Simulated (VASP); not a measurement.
# Eu2BBrN2 (R-3m) in VASP: single point with PBEsol+U

Aim: the single point of Eu2BBrN2 with PBEsol+U.

All numbers are computed with VASP 6.6.1; they aren't measurements. Logs are shortened: lines on timing, memory, paths and dates and some standing lists are left out, and cuts for length are marked.

**1. The cell of the first run**

It takes space group R-3m (No. 166, trigonal). The conventional cell has a = 3.990 Å, b = 3.990 Å, c = 26.412 Å, α = 90.00°, β = 90.00°, γ = 120.00°. B (site symmetry -3m) has 2 N at 1.35 Å within 1.8 Å. Br (site symmetry -3m) has 6 Eu at 3.20 Å and 6 N at 3.83 Å and 6 Br at 3.99 Å within 4.2 Å. Within 3.2 Å of Eu (site symmetry 3m) lie 3 N at 2.45 Å and 3 B at 3.18 Å and 3 Br at 3.20 Å. N (site symmetry 3m) has 1 B at 1.35 Å within 1.8 Å.

**2. Single point, PBEsol+U, collinear spin, ferromagnetic start**

Contents of INCAR:

```
SYSTEM = Eu2BBrN2
PREC = Accurate
ENCUT = 520
EDIFF = 1E-6
ISMEAR = 0
SIGMA = 0.02
LREAL = .False.
LASPH = .True.
NELM = 150
ALGO = Normal
ISIF = 2
LWAVE = .False.
LCHARG = .False.
ISPIN = 2
MAGMOM = 0 0 7.33 7.33 0 0
LORBIT = 11
LMAXMIX = 6
LDAU = .True.
LDAUTYPE = 2
LDAUL = -1 -1 3 -1
LDAUU = 0 0 3 0
LDAUJ = 0 0 0 0
LDAUPRINT = 1
GGA = PS
NBANDS = 40
KPAR = 2
```

Contents of KPOINTS:

```
Automatic mesh
0
Gamma
  9 9 9
  0 0 0
```

Contents of POSCAR:

```
Eu2BBrN2
1.0
    1.9951563188      1.1519040394      8.8041282816
   -1.9951563188      1.1519040394      8.8041282816
    0.0000000000     -2.3038080739      8.8041282822
B Br Eu N
1 1 2 2
Direct
    0.5000000000      0.5000000000      0.5000000000
    0.0000000000      0.0000000000      0.0000000000
    0.2494303934      0.2494303934      0.2494303934
    0.7505696066      0.7505696066      0.7505696066
    0.4489690186      0.4489690186      0.4489690186
    0.5510309814      0.5510309814      0.5510309814
```

Potentials or basis: VASP PAW PBE potentials, release 64 (B, Br, Eu, N).

Run with:

```sh
cat potpaw_PBE.64/B/POTCAR potpaw_PBE.64/Br/POTCAR potpaw_PBE.64/Eu/POTCAR potpaw_PBE.64/N/POTCAR > POTCAR
mpirun -np 2 vasp_std > vasp.out
```

OUTCAR:

```text
SYSTEM = Eu2BBrN2
   PREC = Accurate
   ENCUT = 520
   EDIFF = 1E-6
   ISMEAR = 0
   LREAL = .False.
   LASPH = .True.
   NELM = 150
   ISIF = 2
   ISPIN = 2
   LORBIT = 11
   GGA = PS

 ion  position               nearest neighbor table
   1  0.500  0.500  0.500-   5 1.35   6 1.35
   2  0.000  0.000  0.000-
   3  0.249  0.249  0.249-   6 2.45   6 2.45   6 2.45
   4  0.751  0.751  0.751-   5 2.45   5 2.45   5 2.45
   5  0.449  0.449  0.449-   1 1.35   4 2.45   4 2.45   4 2.45
   6  0.551  0.551  0.551-   1 1.35   3 2.45   3 2.45   3 2.45

  LATTYP: Found a trigonal (rhomboedric) cell.
 ALAT       =     9.1005607767
 COS(alpha) =     0.9038725232

  Lattice vectors:

 A1 = (   1.9951563188,   1.1519040394,   8.8041282816)
 A2 = (  -1.9951563188,   1.1519040394,   8.8041282816)
 A3 = (   0.0000000000,  -2.3038080739,   8.8041282822)

Analysis of symmetry for initial positions (statically):
=====================================================================
 Subroutine PRICEL returns:
 Original cell was already a primitive cell.

 Routine SETGRP: Setting up the symmetry group for a
 trigonal (rhombohedral) supercell.

 Subroutine GETGRP returns: Found 12 space group operations
 (whereof 12 operations were pure point group operations)
 out of a pool of 12 trial point group operations.

The static configuration has the point symmetry D_3d.

Analysis of symmetry for dynamics (positions and initial velocities):
=====================================================================
 Subroutine PRICEL returns:
 Original cell was already a primitive cell.

 Routine SETGRP: Setting up the symmetry group for a
 trigonal (rhombohedral) supercell.

 Subroutine GETGRP returns: Found 12 space group operations
 (whereof 12 operations were pure point group operations)
 out of a pool of 12 trial point group operations.

The dynamic configuration has the point symmetry D_3d.

Analysis of structural, dynamic, and magnetic symmetry:
=====================================================================
 Subroutine PRICEL returns:
 Original cell was already a primitive cell.

 Routine SETGRP: Setting up the symmetry group for a
 trigonal (rhombohedral) supercell.

 Subroutine GETGRP returns: Found 12 space group operations
[... 193 lines left out ...]
  o =  0.9747  v = -0.0000  0.0000 -0.6062 -0.0000  0.0000 -0.7953  0.0000  0.0000  0.0000  0.0000  0.0000  0.0000  0.0000  0.0000      0.0000  0.0000  0.0000  0.0000  0.0000  0.0000  0.0000  0.0000  0.0000  0.0000  0.0000  0.0000  0.0000  0.0000

atom =   4  type =  3  l = 3

 onsite density matrix

spin component  1

  0.9482 -0.0000  0.0000  0.0154 -0.0000  0.0000  0.0000
 -0.0000  0.9718  0.0000 -0.0000  0.0039  0.0000 -0.0000
  0.0000  0.0000  0.9696  0.0000  0.0000  0.0039  0.0000
  0.0154 -0.0000  0.0000  0.9618 -0.0000  0.0000 -0.0000
 -0.0000  0.0039  0.0000 -0.0000  0.9696  0.0000  0.0000
  0.0000  0.0000  0.0039  0.0000  0.0000  0.9718 -0.0000
  0.0000 -0.0000  0.0000 -0.0000  0.0000 -0.0000  0.9734

spin component  2

  0.0046 -0.0000 -0.0000 -0.0027 -0.0000 -0.0000 -0.0000
 -0.0000  0.0033 -0.0000 -0.0000  0.0002 -0.0000 -0.0000
 -0.0000 -0.0000  0.0018  0.0000  0.0000  0.0002  0.0000
 -0.0027 -0.0000  0.0000  0.0021 -0.0000  0.0000  0.0000
 -0.0000  0.0002  0.0000 -0.0000  0.0018  0.0000 -0.0000
 -0.0000 -0.0000  0.0002  0.0000  0.0000  0.0033 -0.0000
 -0.0000 -0.0000  0.0000  0.0000 -0.0000 -0.0000  0.0026

 occupancies and eigenvectors

  o =  0.0004  v =  0.0000  0.0000  0.0000  0.0000  0.0000  0.0000  0.0000  0.5386  0.0000  0.0000  0.8426  0.0000 -0.0000  0.0000      0.0000  0.0000  0.0000  0.0000  0.0000  0.0000  0.0000  0.0000  0.0000  0.0000  0.0000  0.0000  0.0000  0.0000
  o =  0.0017  v =  0.0000  0.0000  0.0000  0.0000  0.0000  0.0000  0.0000  0.0000 -0.1439 -0.0000  0.0000  0.9896  0.0000 -0.0000      0.0000  0.0000  0.0000  0.0000  0.0000  0.0000  0.0000  0.0000  0.0000  0.0000  0.0000  0.0000  0.0000  0.0000
  o =  0.0017  v =  0.0000  0.0000  0.0000  0.0000  0.0000  0.0000  0.0000  0.0000  0.0000 -0.9896  0.0000 -0.0000  0.1439  0.0000      0.0000  0.0000  0.0000  0.0000  0.0000  0.0000  0.0000  0.0000  0.0000  0.0000  0.0000  0.0000  0.0000  0.0000
  o =  0.0026  v =  0.0000  0.0000  0.0000  0.0000  0.0000  0.0000  0.0000 -0.0000 -0.0000 -0.0000  0.0000 -0.0000 -0.0000 -1.0000      0.0000  0.0000  0.0000  0.0000  0.0000  0.0000  0.0000  0.0000  0.0000  0.0000  0.0000  0.0000  0.0000  0.0000
  o =  0.0033  v =  0.0000  0.0000  0.0000  0.0000  0.0000  0.0000  0.0000  0.0000  0.0000  0.1439 -0.0000  0.0000  0.9896 -0.0000      0.0000  0.0000  0.0000  0.0000  0.0000  0.0000  0.0000  0.0000  0.0000  0.0000  0.0000  0.0000  0.0000  0.0000
  o =  0.0033  v =  0.0000  0.0000  0.0000  0.0000  0.0000  0.0000  0.0000  0.0000 -0.9896  0.0000  0.0000 -0.1439  0.0000  0.0000      0.0000  0.0000  0.0000  0.0000  0.0000  0.0000  0.0000  0.0000  0.0000  0.0000  0.0000  0.0000  0.0000  0.0000
  o =  0.0063  v =  0.0000  0.0000  0.0000  0.0000  0.0000  0.0000  0.0000 -0.8426  0.0000  0.0000  0.5386  0.0000  0.0000  0.0000      0.0000  0.0000  0.0000  0.0000  0.0000  0.0000  0.0000  0.0000  0.0000  0.0000  0.0000  0.0000  0.0000  0.0000
  o =  0.9381  v =  0.8382  0.0000 -0.0000 -0.5454 -0.0000  0.0000 -0.0000  0.0000  0.0000  0.0000  0.0000  0.0000  0.0000  0.0000      0.0000  0.0000  0.0000  0.0000  0.0000  0.0000  0.0000  0.0000  0.0000  0.0000  0.0000  0.0000  0.0000  0.0000
  o =  0.9667  v = -0.0000  0.6062 -0.0000 -0.0000 -0.7953  0.0000  0.0000  0.0000  0.0000  0.0000  0.0000  0.0000  0.0000  0.0000      0.0000  0.0000  0.0000  0.0000  0.0000  0.0000  0.0000  0.0000  0.0000  0.0000  0.0000  0.0000  0.0000  0.0000
  o =  0.9667  v =  0.0000  0.0000  0.7953  0.0000 -0.0000 -0.6062  0.0000  0.0000  0.0000  0.0000  0.0000  0.0000  0.0000  0.0000      0.0000  0.0000  0.0000  0.0000  0.0000  0.0000  0.0000  0.0000  0.0000  0.0000  0.0000  0.0000  0.0000  0.0000
  o =  0.9719  v =  0.5454 -0.0000 -0.0000  0.8382 -0.0000 -0.0000  0.0000  0.0000  0.0000  0.0000  0.0000  0.0000  0.0000  0.0000      0.0000  0.0000  0.0000  0.0000  0.0000  0.0000  0.0000  0.0000  0.0000  0.0000  0.0000  0.0000  0.0000  0.0000
  o =  0.9734  v = -0.0000 -0.0000  0.0000 -0.0000  0.0000  0.0000  1.0000  0.0000  0.0000  0.0000  0.0000  0.0000  0.0000  0.0000      0.0000  0.0000  0.0000  0.0000  0.0000  0.0000  0.0000  0.0000  0.0000  0.0000  0.0000  0.0000  0.0000  0.0000
  o =  0.9747  v = -0.0000  0.7953 -0.0000 -0.0000  0.6062 -0.0000  0.0000  0.0000  0.0000  0.0000  0.0000  0.0000  0.0000  0.0000      0.0000  0.0000  0.0000  0.0000  0.0000  0.0000  0.0000  0.0000  0.0000  0.0000  0.0000  0.0000  0.0000  0.0000
  o =  0.9747  v = -0.0000 -0.0000 -0.6062 -0.0000 -0.0000 -0.7953 -0.0000  0.0000  0.0000  0.0000  0.0000  0.0000  0.0000  0.0000      0.0000  0.0000  0.0000  0.0000  0.0000  0.0000  0.0000  0.0000  0.0000  0.0000  0.0000  0.0000  0.0000  0.0000

 number of electron      53.9999998 magnetization      13.9998796

 Free energy of the ion-electron system (eV)
  ---------------------------------------------------
  ext. energy  EPLUGINS =         0.00000000
  ---------------------------------------------------
  free energy    TOTEN  =       -57.14722154 eV

  energy without entropy =      -57.14722154  energy(sigma->0) =      -57.14722154

 E-fermi :   3.6889     XC(G=0):  -9.6511

 val. band max:        3.5151696018   @ k =  -0.2222   0.2222   0.0000
 cond. band min:       3.7748526023   @ k =   0.0000   0.0000   0.0000
 fundamental gap:      0.2596830005
 Fermi energy:         3.6888793711

 spin component 1

 k-point     1 :       0.0000    0.0000    0.0000
  band No.  band energies     occupation
      1     -37.0009      1.00000
      2     -36.9995      1.00000
      3     -16.3701      1.00000
      4     -16.1710      1.00000
      5     -15.7916      1.00000
      6     -15.7916      1.00000
[... 2009 lines left out ...]
     38      10.7246      0.00000
     39      10.7740      0.00000

 [... further k-points ...]

 [bands above 39 left out]

------------------------ aborting loop because EDIFF is reached ----------------------------------------

  FORCE on cell =-STRESS in cart. coord.  units (eV):
  Direction    XX          YY          ZZ          XY          YZ          ZX
  --------------------------------------------------------------------------------------
  -------------------------------------------------------------------------------------
  Total       -0.1325660     -0.1325660      0.0506752      0.0000000      0.0000000      0.0000000
  in kB       -1.7494922     -1.7494922      0.6687682      0.0000000      0.0000000      0.0000000
  external PRESSURE =      -0.9434054 kB  Pullay stress =       0.0000000 kB

 VOLUME and BASIS-vectors are now :
 -----------------------------------------------------------------------------
  energy-cutoff  :      520.00
  volume of cell :      121.40
      direct lattice vectors                 reciprocal lattice vectors
     1.995156319  1.151904039  8.804128282     0.250606930  0.144687979  0.037861026
    -1.995156319  1.151904039  8.804128282    -0.250606930  0.144687979  0.037861026
     0.000000000 -2.303808074  8.804128282     0.000000000 -0.289375957  0.037861026

 POSITION                                       TOTAL-FORCE (eV/Angst)
 -----------------------------------------------------------------------------------
      0.00000      0.00000     13.20619        -0.000000      0.000000     -0.000000
      0.00000      0.00000      0.00000         0.000000      0.000000     -0.000000
      0.00000      0.00000      6.58805         0.000000     -0.000000     -0.026499
      0.00000      0.00000     19.82433         0.000000      0.000000      0.026499
      0.00000      0.00000     11.85834         0.000000     -0.000000     -0.064788
      0.00000      0.00000     14.55404         0.000000      0.000000      0.064788
 -----------------------------------------------------------------------------------
    total drift:                               -0.000000      0.000000     -0.000000

  FREE ENERGIE OF THE ION-ELECTRON SYSTEM (eV)
  ---------------------------------------------------
  free  energy   TOTEN  =       -57.1472215358 eV

  energy  without entropy=      -57.1472215358  energy(sigma->0) =      -57.14722154

 total charge

# of ion       s       p       d       f       tot
--------------------------------------------------
    1        0.802   1.421   0.000   0.000   2.223
    2        1.595   3.280   0.012   0.000   4.886
    3        2.031   5.749   0.311   6.777  14.868
    4        2.031   5.749   0.311   6.777  14.868
    5        1.247   2.550   0.000   0.000   3.796
    6        1.247   2.550   0.000   0.000   3.796
--------------------------------------------------
tot          8.953  21.298   0.634  13.554  44.439

 magnetization (x)

# of ion       s       p       d       f       tot
--------------------------------------------------
    1       -0.000  -0.003   0.000   0.000  -0.003
    2       -0.001  -0.026   0.007   0.000  -0.020
    3       -0.010  -0.103   0.056   6.740   6.683
    4       -0.010  -0.103   0.056   6.740   6.683
    5       -0.007  -0.035   0.000   0.000  -0.042
    6       -0.007  -0.035   0.000   0.000  -0.042
--------------------------------------------------
tot         -0.035  -0.305   0.118  13.480  13.258
```

It took 64 min on 2 MPI ranks of Intel Xeon Platinum 8488C (Sapphire Rapids), shared host; peak memory 1.5 GiB.

Results:

| Quantity | Value |
| --- | --- |
| Free energy | -57.1472 eV |
| Pressure | -0.1 GPa |
| Largest force | 0.065 eV/Å |
| Band gap on the k mesh | 0.26 eV (least direct gap 0.35 eV) |
| Net moment | 14.00 μB per cell |
| Site moments | B -0.00; Br -0.02; Eu +6.68; N -0.04 μB |
| Valence electrons inside the program's atomic spheres | B 2.22; Br 4.89; Eu 14.87; N 3.80 |

Forces in eV/Å, atoms in the order of the input:
```
B    0.000  0.000  0.000
Br   0.000  0.000  0.000
Eu   0.000  0.000 -0.026
Eu   0.000  0.000  0.026
N    0.000  0.000 -0.065
N    0.000  0.000  0.065
```

Levels at points of the mesh, in eV from the valence-band top:
Spin up:
| k point | band 32 | band 33 | band 34 | band 35 | band 36 | band 37 |
| --- | --- | --- | --- | --- | --- | --- |
| (0.00, 0.00, 0.00) | -0.15 | -0.15 | -0.09 | 0.26 | 2.01 | 2.83 |
Spin down:
| k point | band 17 | band 18 | band 19 | band 20 | band 21 | band 22 | band 23 | band 24 |
| --- | --- | --- | --- | --- | --- | --- | --- | --- |
| (0.00, 0.00, 0.00) | -4.01 | -4.01 | -2.91 | -2.91 | 0.45 | 2.10 | 3.55 | 3.55 |

Eigenvalues of the final occupation matrices:
```tsv
site	spin	trace	eigenvalues
site 3 f	1	6.77	0.94 0.97 0.97 0.97 0.97 0.97 0.97
site 3 f	2	0.02	0.00 0.00 0.00 0.00 0.00 0.00 0.01
site 4 f	1	6.77	0.94 0.97 0.97 0.97 0.97 0.97 0.97
site 4 f	2	0.02	0.00 0.00 0.00 0.00 0.00 0.00 0.01
```

Caveat: the PAW data sets were made with another functional, which shifts forces and pressure a little; spin-orbit coupling is left out, which moves the levels of the heavy elements. The state reached can hang on the start; a lower one may exist.
